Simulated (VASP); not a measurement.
# Settings for GaN: excitons with model screening

GaN, F-43m (no. 216), 2 atoms in the cell. PBE, BSE with a model dielectric function; PAW potentials Ga_d_GW, N_GW (PBE set). VASP 6.6.1.

Wanted: first bright excitation within 0.05 eV; spectrum broadened by 0.3 eV (imaginary part of ε) within 12 %.

k mesh of the G0W0 step: 4 × 4 × 4; Optimised for: exciton energies.

POSCAR:
```
GaN
1.0
    0.0000000000      2.2535006075      2.2535006075
    2.2535006075      0.0000000000      2.2535006075
    2.2535006075      2.2535006075      0.0000000000
Ga N
1 1
Direct
    0.0000000000      0.0000000000      0.0000000000
    0.2500000000      0.2500000000      0.2500000000
```

The series start from Conduction bands in the pairs: 4; Valence bands in the pairs: 3; Largest pair energy, which also ends the spectrum (eV): 25; Cutoff of the response function (eV): 120; Grid for exchange-like terms: Normal; k mesh: 6 × 6 × 6. Each series keeps the choices made before it, and each single choice may use up half of a tolerance. Times cover all steps of a run.

## Conduction bands in the pairs

| Conduction bands in the pairs | First bright excitation (eV) | Spectrum broadened by 0.3 eV (imaginary part of ε), largest deviation against the largest value | Time (s) |
|---|---|---|---|
| 1 | 2.304 | 64 % | 78 |
| 2 | 2.304 | 44 % | 82 |
| 4 | 2.304 | 5.6 % | 94 |
| 8 (reference) | 2.304 | 0 % | 126 |

Chosen: 4, the loosest value from which every tighter one stays within half of the tolerance.

## Valence bands in the pairs

| Valence bands in the pairs | First bright excitation (eV) | Spectrum broadened by 0.3 eV (imaginary part of ε), largest deviation against the largest value | Time (s) |
|---|---|---|---|
| 1 | 2.308 | 36 % | 81 |
| 2 | 2.305 | 13 % | 86 |
| 3 | 2.304 | 1.3 % | 94 |
| 4 | 2.304 | 0.79 % | 102 |
| 6 (reference) | 2.304 | 0 % | 124 |

Chosen: 3.

## Largest pair energy, which also ends the spectrum (eV)

| Largest pair energy, which also ends the spectrum (eV) | First bright excitation (eV) | Spectrum broadened by 0.3 eV (imaginary part of ε), largest deviation against the largest value | Time (s) |
|---|---|---|---|
| 9 | 2.305 | 84 % | 84 |
| 13 | 2.304 | 29 % | 90 |
| 18 | 2.304 | 1.9 % | 93 |
| 25 (reference) | 2.304 | 0 % | 94 |

Chosen: 18.

## Cutoff of the response function (eV)

| Cutoff of the response function (eV) | First bright excitation (eV) | Spectrum broadened by 0.3 eV (imaginary part of ε), largest deviation against the largest value | Time (s) |
|---|---|---|---|
| 40 | 2.296 | 14 % | 93 |
| 80 | 2.299 | 9.8 % | 93 |
| 120 | 2.304 | 2.9 % | 93 |
| 180 (reference) | 2.306 | 0 % | 93 |

Chosen: 120.

## Grid for exchange-like terms

| Grid for exchange-like terms | First bright excitation (eV) | Spectrum broadened by 0.3 eV (imaginary part of ε), largest deviation against the largest value | Time (s) |
|---|---|---|---|
| Normal | 2.304 | 0 % | 93 |
| Fast | 2.304 | 0.023 % | 88 |

Chosen: Normal; no other choice that stays within half of the tolerance saves 30 % of the time.

## k mesh

| k mesh | First bright excitation (eV) | Spectrum broadened by 0.3 eV (imaginary part of ε), largest deviation against the largest value | Time (s) |
|---|---|---|---|
| 4 × 4 × 4 | 2.067 | 120 % | 71 |
| 6 × 6 × 6 | 2.304 | 27 % | 93 |
| 8 × 8 × 8 (reference) | 2.414 | 0 % | 203 |

Chosen: 8 × 8 × 8; the next looser run is off by more than half of the tolerance, so convergence isn't shown beyond this value.

## All choices together

| Input | First bright excitation (eV) | Spectrum broadened by 0.3 eV (imaginary part of ε), largest deviation against the largest value | Time (s) |
|---|---|---|---|
| no scissor, one pair of bands, coarse mesh (naive) | 1.046 | 74 % | 70 |
| chosen settings | 2.414 | 7.1 % | 203 |
| reference settings throughout | 2.415 | 0 % | 1203 |

The chosen settings stay within the tolerance of the reference run, but the reference itself isn't shown to be converged in: k mesh.

## The input

INCAR.step1:
```
SYSTEM = GaN
EDIFF = 1E-8
ENCUT = 420
ISMEAR = 0
KPAR = 4
LASPH = .TRUE.
LCHARG = .FALSE.
LEPSILON = .TRUE.
LRPA = .TRUE.
LWAVE = .FALSE.
PREC = Accurate
SIGMA = 0.02
```

INCAR.step2, as INCAR.step1 but for:
```
- LEPSILON = .TRUE.
- LRPA = .TRUE.
- LWAVE = .FALSE.
+ LWAVE = .TRUE.
```

INCAR.step3, as INCAR.step2 but for:
```
- EDIFF = 1E-8
+ ALGO = Exact
+ EDIFF = 1E-7
+ ISTART = 1
+ LOPTICS = .TRUE.
+ NBANDS = 69
+ NEDOS = 2000
+ NELM = 1
```

INCAR.step4:
```
SYSTEM = GaN
ALGO = EVGW0
ENCUT = 420
ENCUTGW = 120
ISMEAR = 0
ISTART = 1
KPAR = 4
LASPH = .TRUE.
LCHARG = .FALSE.
LWAVE = .TRUE.
NBANDS = 69
NBANDSGW = 25
NELMGW = 1
NOMEGA = 96
OMEGAMAX = 30
PREC = Accurate
PRECFOCK = Fast
SIGMA = 0.02
```

INCAR.step5:
```
SYSTEM = GaN
EDIFF = 1E-7
ENCUT = 420
ISMEAR = 0
KPAR = 4
LASPH = .TRUE.
LCHARG = .FALSE.
LOPTICS = .TRUE.
LWAVE = .TRUE.
NBANDS = 21
NEDOS = 2000
PREC = Accurate
SIGMA = 0.02
```

INCAR.step6:
```
SYSTEM = GaN
AEXX = 0.1752
ALGO = TDHF
ANTIRES = 0
CSHIFT = 0.15
EDIFF = 1E-7
ENCUT = 420
ENCUTGW = 120
HFSCREEN = 1.39
IBSE = 2
ISMEAR = 0
ISTART = 1
KPAR = 4
LADDER = .TRUE.
LASPH = .TRUE.
LCHARG = .FALSE.
LFXC = .FALSE.
LHARTREE = .TRUE.
LHFCALC = .TRUE.
LMODELHF = .TRUE.
LWAVE = .FALSE.
NBANDS = 21
NBANDSO = 3
NBANDSV = 4
NBSEEIG = 4
NOMEGA = 1000
OMEGAMAX = 18
PREC = Accurate
PRECFOCK = Normal
SCISSOR = 1.027
SIGMA = 0.02
```

KPOINTS.step1:
```
k-points
0
Gamma
  10 10 10
```

KPOINTS.step2:
```
k-points
0
Gamma
  4 4 4
```

KPOINTS.step5:
```
Automatic mesh
0
Gamma
  8 8 8
  0 0 0
```

Commands (each step's output is kept before the next begins):
```
cat potpaw_PBE.64/Ga_d_GW/POTCAR potpaw_PBE.64/N_GW/POTCAR > POTCAR
cp INCAR.step1 INCAR
cp KPOINTS.step1 KPOINTS
mpirun -np 4 vasp_std > vasp.out
rm WAVECAR CHG
cp INCAR.step2 INCAR
cp KPOINTS.step2 KPOINTS
mpirun -np 4 vasp_std > vasp.out
cp INCAR.step3 INCAR
mpirun -np 4 vasp_std > vasp.out
cp INCAR.step4 INCAR
mpirun -np 4 vasp_std > vasp.out
rm W*.tmp WAVECAR CHG WAVEDER
cp INCAR.step5 INCAR
cp KPOINTS.step5 KPOINTS
mpirun -np 4 vasp_std > vasp.out
cp INCAR.step6 INCAR
mpirun -np 4 vasp_std > vasp.out
```

Limits: The 8×8×8 mesh is coarse for a spectrum: peaks stand apart that a denser mesh merges, and ε at zero frequency can be far too high; the scissor comes from a small G0W0 step, so absolute energies aren't converged; the pairs hold 3 valence and 4 conduction bands, and what lies beyond is missing from ε.

The chosen input took VASP 6.6.1 203 s on 4 cores (AMD EPYC 9R45 (Zen 5)), a shared host.

## An input that fails: no ladder

It runs to its end, but against the unchanged starting input it is off by 0.444 eV in the first bright excitation, 60 % in the spectrum broadened by 0.3 eV (imaginary part of ε).

Changes against the starting input:
```
(step 6)
- LADDER = True
+ LADDER = False
```
